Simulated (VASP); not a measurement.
# ZrGeS under strain, part 2 of 2

How does the pressure of ZrGeS answer to a change of volume? The bands are shown for each cell. All runs use r2SCAN. Left out of this account: 1 further run (self-consistent run: a reference on another mesh). The start is a cell from a database of measured crystal structures.

VASP 6.6.1; r2SCAN; plane waves and PAW (Zr_sv, Ge_d, S).

Still holding for the runs below: Spin-orbit coupling is off here; it would split degenerate levels.

So far, pressure (GPa): step 2 (bands, cell as listed) 1.59; step 3 (cell volume +4.0 %) -3.37; step 4 (cell volume +8.0 %) -7.36; step 5 (bands, sheared, principal strains -2.3, -0.8, +3.2 %) 1.82.

### Step 6. Bands, volume times 0.96

The cell is compressed evenly, with fractional positions held.

File INCAR:

```
SYSTEM = ZrGeS
PREC = Accurate
ENCUT = 410
EDIFF = 1E-06
NELM = 100
ISMEAR = -1
SIGMA = 0.05
LREAL = .FALSE.
ALGO = Normal
METAGGA = R2SCAN
LASPH = .TRUE.
NBANDS = 49
LORBIT = 11
LWAVE = .FALSE.
LCHARG = .FALSE.
KPAR = 4
```

File POSCAR:

```
ZrGeS
1.0
    3.5769939926      0.0000000000      0.0000000000
    0.0000000000      3.5769939926      0.0000000000
    0.0000000000      0.0000000000      7.9106218496
Zr Ge S
2 2 2
Direct
    0.0000000000      0.5000000000      0.2760000000
    0.5000000000      0.0000000000      0.7240000000
    0.0000000000      0.0000000000      0.0000000000
    0.5000000000      0.5000000000      0.0000000000
    0.0000000000      0.5000000000      0.6220000000
    0.5000000000      0.0000000000      0.3780000000
```

File KPOINTS:

```
Automatic mesh
0
Gamma
8 8 4
0 0 0
```

File KPOINTS_OPT:

```
Line mode
16
Line-mode
Reciprocal
  0.00000000   0.00000000   0.00000000 GAMMA
  0.00000000   0.50000000   0.00000000 X

  0.00000000   0.50000000   0.00000000 X
  0.50000000   0.50000000   0.00000000 M

  0.50000000   0.50000000   0.00000000 M
  0.00000000   0.00000000   0.00000000 GAMMA

  0.00000000   0.00000000   0.00000000 GAMMA
  0.00000000   0.00000000   0.50000000 Z

  0.00000000   0.00000000   0.50000000 Z
  0.00000000   0.50000000   0.50000000 R

  0.00000000   0.50000000   0.50000000 R
  0.50000000   0.50000000   0.50000000 A

  0.50000000   0.50000000   0.50000000 A
  0.00000000   0.00000000   0.50000000 Z

  0.00000000   0.50000000   0.00000000 X
  0.00000000   0.50000000   0.50000000 R

  0.50000000   0.50000000   0.00000000 M
  0.50000000   0.50000000   0.50000000 A
```

PAW data sets: Zr_sv, Ge_d and S (PBE family, release 64).

The run is started by

```
$ mpirun -np 4 vasp_std
```

It took 3.1 min on 4 MPI ranks of Intel Xeon Platinum 8488C (Sapphire Rapids), shared host; peak memory 1.3 GiB.

Numbers from this step:

```yaml
scf_cycles: 13
irreducible_k_points: 45
symmetry_operations: 16
free_energy_toten: -96.9971 eV
energy_at_zero_smearing: -96.9928 eV
fermi_energy: 10.09 eV
pressure: 7.623 GPa
```

The electronic bands at the labelled points (eV, zero at the Fermi level; # counts the bands kept):

| point | #9 | #10 | #11 | #12 | #13 | #14 | #15 | #16 |
| --- | --- | --- | --- | --- | --- | --- | --- | --- |
| Γ | -2.64 | -2.64 | -2.57 | -1.38 | -0.18 | 0.69 | 1.00 | 1.23 |
| 0.47 of the way | -2.65 | -1.61 | -1.61 | -1.33 | 0.56 | 0.70 | 0.87 | 1.62 |
| X | -2.07 | -2.07 | -0.70 | -0.70 | 0.72 | 0.72 | 2.08 | 2.08 |
| 0.47 of the way | -3.69 | -3.69 | -2.35 | -2.35 | 1.66 | 1.66 | 2.52 | 2.52 |
| M | -4.24 | -4.24 | -2.72 | -2.72 | 2.78 | 2.78 | 3.06 | 3.06 |
| 0.47 of the way | -4.07 | -2.07 | -1.96 | -1.35 | 0.81 | 2.01 | 2.06 | 2.27 |
| Γ | -2.64 | -2.64 | -2.57 | -1.38 | -0.18 | 0.69 | 1.00 | 1.23 |
| 0.47 of the way | -2.71 | -2.63 | -2.63 | -2.04 | 0.05 | 0.94 | 1.01 | 1.25 |
| Z | -3.22 | -2.89 | -2.63 | -2.63 | 0.36 | 1.03 | 1.23 | 1.41 |
| 0.47 of the way | -3.19 | -2.52 | -1.73 | -1.04 | 0.25 | 0.38 | 1.28 | 1.86 |
| R | -2.31 | -2.31 | -0.41 | -0.41 | 0.88 | 0.88 | 1.88 | 1.88 |
| 0.53 of the way | -3.67 | -3.67 | -2.68 | -2.68 | 1.24 | 1.24 | 2.60 | 2.60 |
| A | -4.15 | -4.15 | -2.78 | -2.78 | 1.75 | 1.75 | 2.85 | 2.85 |
| 0.47 of the way | -3.82 | -3.00 | -2.30 | -1.42 | 1.31 | 1.71 | 1.82 | 2.01 |
| Z | -3.22 | -2.89 | -2.63 | -2.63 | 0.36 | 1.03 | 1.23 | 1.41 |
| jump to X | -2.07 | -2.07 | -0.70 | -0.70 | 0.72 | 0.72 | 2.08 | 2.08 |
| 0.47 of the way | -2.19 | -2.19 | -0.58 | -0.58 | 0.77 | 0.77 | 2.39 | 2.39 |
| R | -2.31 | -2.31 | -0.41 | -0.41 | 0.88 | 0.88 | 1.88 | 1.88 |
| jump to M | -4.24 | -4.24 | -2.72 | -2.72 | 2.78 | 2.78 | 3.06 | 3.06 |
| 0.53 of the way | -4.23 | -4.23 | -2.75 | -2.75 | 2.29 | 2.29 | 2.82 | 2.82 |
| A | -4.15 | -4.15 | -2.78 | -2.78 | 1.75 | 1.75 | 2.85 | 2.85 |

Of the projections kept (Zr, Ge, S), the largest for each band there; the rest of the weight can lie on other orbitals:

| point | #9 | #10 | #11 | #12 | #13 | #14 | #15 | #16 |
| --- | --- | --- | --- | --- | --- | --- | --- | --- |
| Γ | S 0.88 | S 0.88 | Zr 0.85 | S 0.58 | Ge 0.62 | Zr 0.78 | Zr 0.99 | Zr 0.88 |
| X | Ge 0.48 | Ge 0.48 | Zr 0.53 | Zr 0.53 | Zr 0.53 | Zr 0.53 | Zr 0.74 | Zr 0.74 |
| M | S 0.81 | S 0.81 | Zr 0.52 | Zr 0.52 | Zr 0.73 | Zr 0.73 | Zr 0.91 | Zr 0.91 |
| Γ | S 0.88 | S 0.88 | Zr 0.85 | S 0.58 | Ge 0.62 | Zr 0.78 | Zr 0.99 | Zr 0.88 |
| Z | Ge 0.78 | Zr 0.86 | S 0.90 | S 0.90 | Ge 0.53 | Zr 1.00 | Zr 0.99 | Zr 0.92 |
| R | Zr 0.50 | Zr 0.50 | Zr 0.52 | Zr 0.52 | Zr 0.50 | Zr 0.50 | Zr 0.59 | Zr 0.59 |

Force by atom:

| atom | x (eV/Å) | y (eV/Å) | z (eV/Å) | size |
| --- | --- | --- | --- | --- |
| Zr1 | 0.0000 | 0.0000 | -0.0243 | 0.0243 |
| Zr2 | 0.0000 | 0.0000 | 0.0243 | 0.0243 |
| Ge3 | 0.0000 | 0.0000 | 0.0000 | 0.0000 |
| Ge4 | 0.0000 | 0.0000 | 0.0000 | 0.0000 |
| S5 | 0.0000 | 0.0000 | -0.0851 | 0.0851 |
| S6 | 0.0000 | 0.0000 | 0.0851 | 0.0851 |

 The pressure is 7.62 GPa.

Between step 2 and this run (cell volume -4.0 %) the value for the pressure moves from 1.59 GPa to 7.62 GPa (+381 %).

### Step 7. Bands, volume times 0.92

The cell is scaled evenly once more. A prediction first. A parabola through the 4 pressures of evenly scaled cells so far, P = 1.59 -136.9 t +269 t² GPa with t = ln(V/V₁) and V₁ the volume at scale 1, gives 14.87 GPa at t = -0.0834.

INCAR is that of step 6.

Edit POSCAR of step 6 so:

```diff
@@ -2,5 +2,5 @@
 1.0
-    3.5769939926      0.0000000000      0.0000000000
-    0.0000000000      3.5769939926      0.0000000000
-    0.0000000000      0.0000000000      7.9106218496
+    3.5266070839      0.0000000000      0.0000000000
+    0.0000000000      3.5266070839      0.0000000000
+    0.0000000000      0.0000000000      7.7991897974
 Zr Ge S
```

KPOINTS is that of step 6.

KPOINTS_OPT is that of step 6.

The run is started by

```
$ mpirun -np 4 vasp_std
```

Elapsed: 3.1 min, on 4 MPI ranks; peak memory 1.3 GiB; 12 min of CPU time.

This step gave:

```
free energy (TOTEN)     : -96.6968 eV
energy at zero smearing : -96.6926 eV
Fermi energy            : 10.67 eV
pressure                : 15.13 GPa
```

The electronic bands at the labelled points (eV, zero at the Fermi level; # counts the bands kept):

| point | #9 | #10 | #11 | #12 | #13 | #14 | #15 | #16 |
| --- | --- | --- | --- | --- | --- | --- | --- | --- |
| Γ | -2.73 | -2.66 | -2.66 | -1.34 | -0.07 | 0.67 | 1.02 | 1.29 |
| 0.47 of the way | -2.77 | -1.68 | -1.66 | -1.32 | 0.56 | 0.72 | 0.90 | 1.66 |
| X | -2.13 | -2.13 | -0.76 | -0.76 | 0.76 | 0.76 | 2.19 | 2.19 |
| 0.53 of the way | -4.26 | -4.26 | -2.53 | -2.53 | 1.78 | 1.78 | 2.82 | 2.82 |
| M | -4.30 | -4.30 | -2.84 | -2.84 | 2.93 | 2.93 | 3.23 | 3.23 |
| 0.47 of the way | -4.16 | -2.11 | -2.05 | -1.41 | 0.82 | 2.12 | 2.18 | 2.37 |
| Γ | -2.73 | -2.66 | -2.66 | -1.34 | -0.07 | 0.67 | 1.02 | 1.29 |
| 0.47 of the way | -2.89 | -2.65 | -2.65 | -2.02 | 0.18 | 0.94 | 1.03 | 1.29 |
| Z | -3.36 | -3.08 | -2.63 | -2.63 | 0.51 | 1.05 | 1.27 | 1.47 |
| 0.53 of the way | -3.22 | -2.42 | -1.70 | -0.75 | 0.23 | 0.32 | 1.33 | 2.08 |
| R | -2.40 | -2.40 | -0.44 | -0.44 | 0.92 | 0.92 | 1.91 | 1.91 |
| 0.53 of the way | -3.78 | -3.78 | -2.79 | -2.79 | 1.26 | 1.26 | 2.78 | 2.78 |
| A | -4.27 | -4.27 | -2.88 | -2.88 | 1.82 | 1.82 | 3.04 | 3.04 |
| 0.53 of the way | -3.64 | -3.17 | -2.32 | -0.85 | 0.87 | 1.79 | 2.03 | 2.18 |
| Z | -3.36 | -3.08 | -2.63 | -2.63 | 0.51 | 1.05 | 1.27 | 1.47 |
| jump to X | -2.13 | -2.13 | -0.76 | -0.76 | 0.76 | 0.76 | 2.19 | 2.19 |
| 0.53 of the way | -2.29 | -2.29 | -0.60 | -0.60 | 0.82 | 0.82 | 2.34 | 2.34 |
| R | -2.40 | -2.40 | -0.44 | -0.44 | 0.92 | 0.92 | 1.91 | 1.91 |
| jump to M | -4.30 | -4.30 | -2.84 | -2.84 | 2.93 | 2.93 | 3.23 | 3.23 |
| 0.47 of the way | -4.29 | -4.29 | -2.85 | -2.85 | 2.54 | 2.54 | 2.98 | 2.98 |
| A | -4.27 | -4.27 | -2.88 | -2.88 | 1.82 | 1.82 | 3.04 | 3.04 |

Of the projections kept (Zr, Ge, S), the largest for each band there; the rest of the weight can lie on other orbitals:

| point | #9 | #10 | #11 | #12 | #13 | #14 | #15 | #16 |
| --- | --- | --- | --- | --- | --- | --- | --- | --- |
| Γ | Zr 0.84 | S 0.87 | S 0.87 | S 0.57 | Ge 0.68 | Zr 0.76 | Zr 0.99 | Zr 0.87 |
| X | Ge 0.48 | Ge 0.48 | Zr 0.53 | Zr 0.53 | Zr 0.52 | Zr 0.52 | Zr 0.73 | Zr 0.73 |
| M | S 0.80 | S 0.80 | Zr 0.51 | Zr 0.51 | Zr 0.71 | Zr 0.71 | Zr 0.91 | Zr 0.91 |
| Γ | Zr 0.84 | S 0.87 | S 0.87 | S 0.57 | Ge 0.68 | Zr 0.76 | Zr 0.99 | Zr 0.87 |
| Z | Ge 0.78 | Zr 0.86 | S 0.90 | S 0.90 | Ge 0.57 | Zr 1.00 | Zr 0.99 | Zr 0.91 |
| R | Zr 0.50 | Zr 0.50 | Zr 0.51 | Zr 0.51 | Zr 0.48 | Zr 0.48 | Zr 0.58 | Zr 0.58 |

Force by atom:

| atom | x (eV/Å) | y (eV/Å) | z (eV/Å) | size |
| --- | --- | --- | --- | --- |
| Zr1 | 0.000 | 0.000 | 0.072 | 0.072 |
| Zr2 | 0.000 | 0.000 | -0.072 | 0.072 |
| Ge3 | 0.000 | 0.000 | 0.000 | 0.000 |
| Ge4 | 0.000 | 0.000 | 0.000 | 0.000 |
| S5 | 0.000 | 0.000 | -0.116 | 0.116 |
| S6 | 0.000 | 0.000 | 0.116 | 0.116 |

 The pressure is 15.13 GPa. The parabola predicted 14.87 GPa, -0.26 GPa off.

### Step 8. Bands, atoms displaced by up to 0.06 Å

The atoms are moved off their sites at random, as a crude picture of disorder.

INCAR is that of step 7.

File POSCAR:

```
ZrGeS
1.0
    3.6260000000      0.0000000000      0.0000000000
    0.0000000000      3.6260000000      0.0000000000
    0.0000000000      0.0000000000      8.0190000000
Zr Ge S
2 2 2
Direct
   -0.0000350000      0.5012790000      0.2712460000
    0.5000410000     -0.0042940000      0.7214580000
   -0.0023880000     -0.0037320000     -0.0034720000
    0.4969150000      0.5160060000      0.0027200000
    0.0036660000      0.5039030000      0.6276590000
    0.5035090000     -0.0090770000      0.3808050000
```

KPOINTS is that of step 7.

KPOINTS_OPT is that of step 7.

The run is started by

```
$ mpirun -np 4 vasp_std
```

Elapsed: 5.1 min, on 4 MPI ranks; peak memory 2.7 GiB; 20 min of CPU time.

Numbers from this step:

* SCF cycles: 14
* irreducible k-points: 132
* symmetry operations: 1
* free energy (TOTEN): -97.0530 eV
* energy at zero smearing: -97.0488 eV
* Fermi energy: 9.533 eV
* pressure: 1.926 GPa

Electronic bands along the path, in eV, zero at the Fermi level; # counts the bands kept:

| point | #9 | #10 | #11 | #12 | #13 | #14 | #15 | #16 |
| --- | --- | --- | --- | --- | --- | --- | --- | --- |
| Γ | -2.62 | -2.61 | -2.40 | -1.36 | -0.21 | 0.69 | 0.96 | 1.14 |
| 0.53 of the way | -2.39 | -1.62 | -1.48 | -1.04 | 0.58 | 0.61 | 1.01 | 1.75 |
| X | -2.07 | -1.88 | -0.89 | -0.50 | 0.55 | 0.82 | 1.95 | 2.09 |
| 0.47 of the way | -3.75 | -3.37 | -2.31 | -2.15 | 1.54 | 1.69 | 2.37 | 2.40 |
| M | -4.17 | -4.17 | -2.60 | -2.59 | 2.66 | 2.67 | 2.87 | 2.91 |
| 0.47 of the way | -3.88 | -2.00 | -1.87 | -1.27 | 0.81 | 1.90 | 1.97 | 2.17 |
| Γ | -2.62 | -2.61 | -2.40 | -1.36 | -0.21 | 0.69 | 0.96 | 1.14 |
| 0.53 of the way | -2.71 | -2.61 | -2.47 | -2.14 | 0.04 | 0.97 | 0.98 | 1.23 |
| Z | -3.05 | -2.81 | -2.61 | -2.50 | 0.26 | 0.97 | 1.25 | 1.33 |
| 0.53 of the way | -2.90 | -2.26 | -1.54 | -0.72 | 0.28 | 0.37 | 1.24 | 1.91 |
| R | -2.35 | -1.91 | -0.65 | -0.23 | 0.62 | 0.99 | 1.77 | 2.10 |
| 0.53 of the way | -3.66 | -3.36 | -2.61 | -2.50 | 1.14 | 1.33 | 2.40 | 2.47 |
| A | -4.03 | -3.90 | -2.67 | -2.66 | 1.59 | 1.78 | 2.70 | 2.71 |
| 0.47 of the way | -3.68 | -2.82 | -2.19 | -1.34 | 1.25 | 1.64 | 1.80 | 1.94 |
| Z | -3.05 | -2.81 | -2.61 | -2.50 | 0.26 | 0.97 | 1.25 | 1.33 |
| jump to X | -2.07 | -1.88 | -0.89 | -0.50 | 0.55 | 0.82 | 1.95 | 2.09 |
| 0.53 of the way | -2.24 | -1.89 | -0.76 | -0.36 | 0.56 | 0.90 | 2.15 | 2.35 |
| R | -2.35 | -1.91 | -0.65 | -0.23 | 0.62 | 0.99 | 1.77 | 2.10 |
| jump to M | -4.17 | -4.17 | -2.60 | -2.59 | 2.66 | 2.67 | 2.87 | 2.91 |
| 0.47 of the way | -4.16 | -4.15 | -2.63 | -2.62 | 2.23 | 2.40 | 2.68 | 2.69 |
| A | -4.03 | -3.90 | -2.67 | -2.66 | 1.59 | 1.78 | 2.70 | 2.71 |

Of the projections kept (Zr, Ge, S), the largest for each band there; the rest of the weight can lie on other orbitals:

| point | #9 | #10 | #11 | #12 | #13 | #14 | #15 | #16 |
| --- | --- | --- | --- | --- | --- | --- | --- | --- |
| Γ | S 0.82 | S 0.85 | Zr 0.80 | S 0.58 | Ge 0.56 | Zr 0.79 | Zr 0.99 | Zr 0.88 |
| X | Ge 0.47 | Ge 0.48 | Ge 0.50 | Zr 0.59 | Zr 0.52 | Zr 0.56 | Zr 0.79 | Zr 0.73 |
| M | S 0.82 | S 0.82 | Zr 0.53 | Zr 0.53 | Zr 0.74 | Zr 0.75 | Zr 0.93 | Zr 0.99 |
| Γ | S 0.82 | S 0.85 | Zr 0.80 | S 0.58 | Ge 0.56 | Zr 0.79 | Zr 0.99 | Zr 0.88 |
| Z | Ge 0.77 | Zr 0.56 | S 0.90 | S 0.61 | Zr 0.51 | Zr 1.00 | Zr 0.98 | Zr 0.91 |
| R | Zr 0.50 | Zr 0.50 | Ge 0.51 | Zr 0.59 | Zr 0.50 | Zr 0.52 | Zr 0.62 | Zr 0.57 |

Force by atom:

| atom | x (eV/Å) | y (eV/Å) | z (eV/Å) | size |
| --- | --- | --- | --- | --- |
| Zr1 | 0.028 | -0.211 | 0.531 | 0.572 |
| Zr2 | 0.049 | 0.339 | 0.528 | 0.629 |
| Ge3 | 0.011 | 0.424 | 0.098 | 0.435 |
| Ge4 | 0.048 | -0.580 | -0.334 | 0.671 |
| S5 | -0.077 | -0.271 | -0.535 | 0.605 |
| S6 | -0.059 | 0.300 | -0.287 | 0.420 |

 The pressure is 1.93 GPa, and the symmetry operations fall from 16 to 1.

### Step 9. The runs together

| cell | mesh | pressure (GPa) | gap (eV) |
| --- | --- | --- | --- |
| cell as listed | 8×8×4 | 1.59 | none |
| volume times 1.04 | 8×8×4 | -3.37 | none |
| volume times 1.08 | 8×8×4 | -7.36 | none |
| sheared, principal strains -2.3, -0.8, +3.2 % | 8×8×4 | 1.82 | none |
| volume times 0.96 | 8×8×4 | 7.62 | none |
| volume times 0.92 | 8×8×4 | 15.13 | none |
| atoms displaced by up to 0.06 Å | 8×8×4 | 1.93 | none |

### Step 10. What came out

```json
{
 "pressure, cell as listed": "1.59 GPa",
 "pressure, volume times 1.04": "-3.37 GPa",
 "pressure, volume times 1.08": "-7.36 GPa",
 "pressure, sheared, principal strains -2.3, -0.8, +3.2 %": "1.82 GPa",
 "pressure, volume times 0.96": "7.62 GPa",
 "pressure, volume times 0.92": "15.1 GPa",
 "pressure, atoms displaced by up to 0.06 Å": "1.93 GPa",
 "bulk modulus at the listed volume, shape and positions held": "138 GPa"
}
```

What this shows: The slope of pressure against ln V at the listed volume gives a bulk modulus of 138 GPa at fixed shape and positions, an upper bound since the atoms bear forces. The atoms were not relaxed in the changed cells. Spin-orbit coupling is left out; it would split some degenerate bands.

[Lines on the potential files, build, host, timing and source positions are cut from VASP's logs without a mark.]

[Logs are printed without paths, hosts, clocks, repeated set-up lines and the standing remarks that a program may print on its own settings, such as how far it seeks lower states.]

[Hosts, paths, dates, database ids (printed as entryN), source tags and the programs' standing remarks are cut or masked in the printed files.]

[A measured line is paired with the nearest computed mode of its activity, which favours agreement.]

[In band tables of VASP the shares of atoms and orbitals are scaled to a sum of 1 inside the atoms' spheres.]
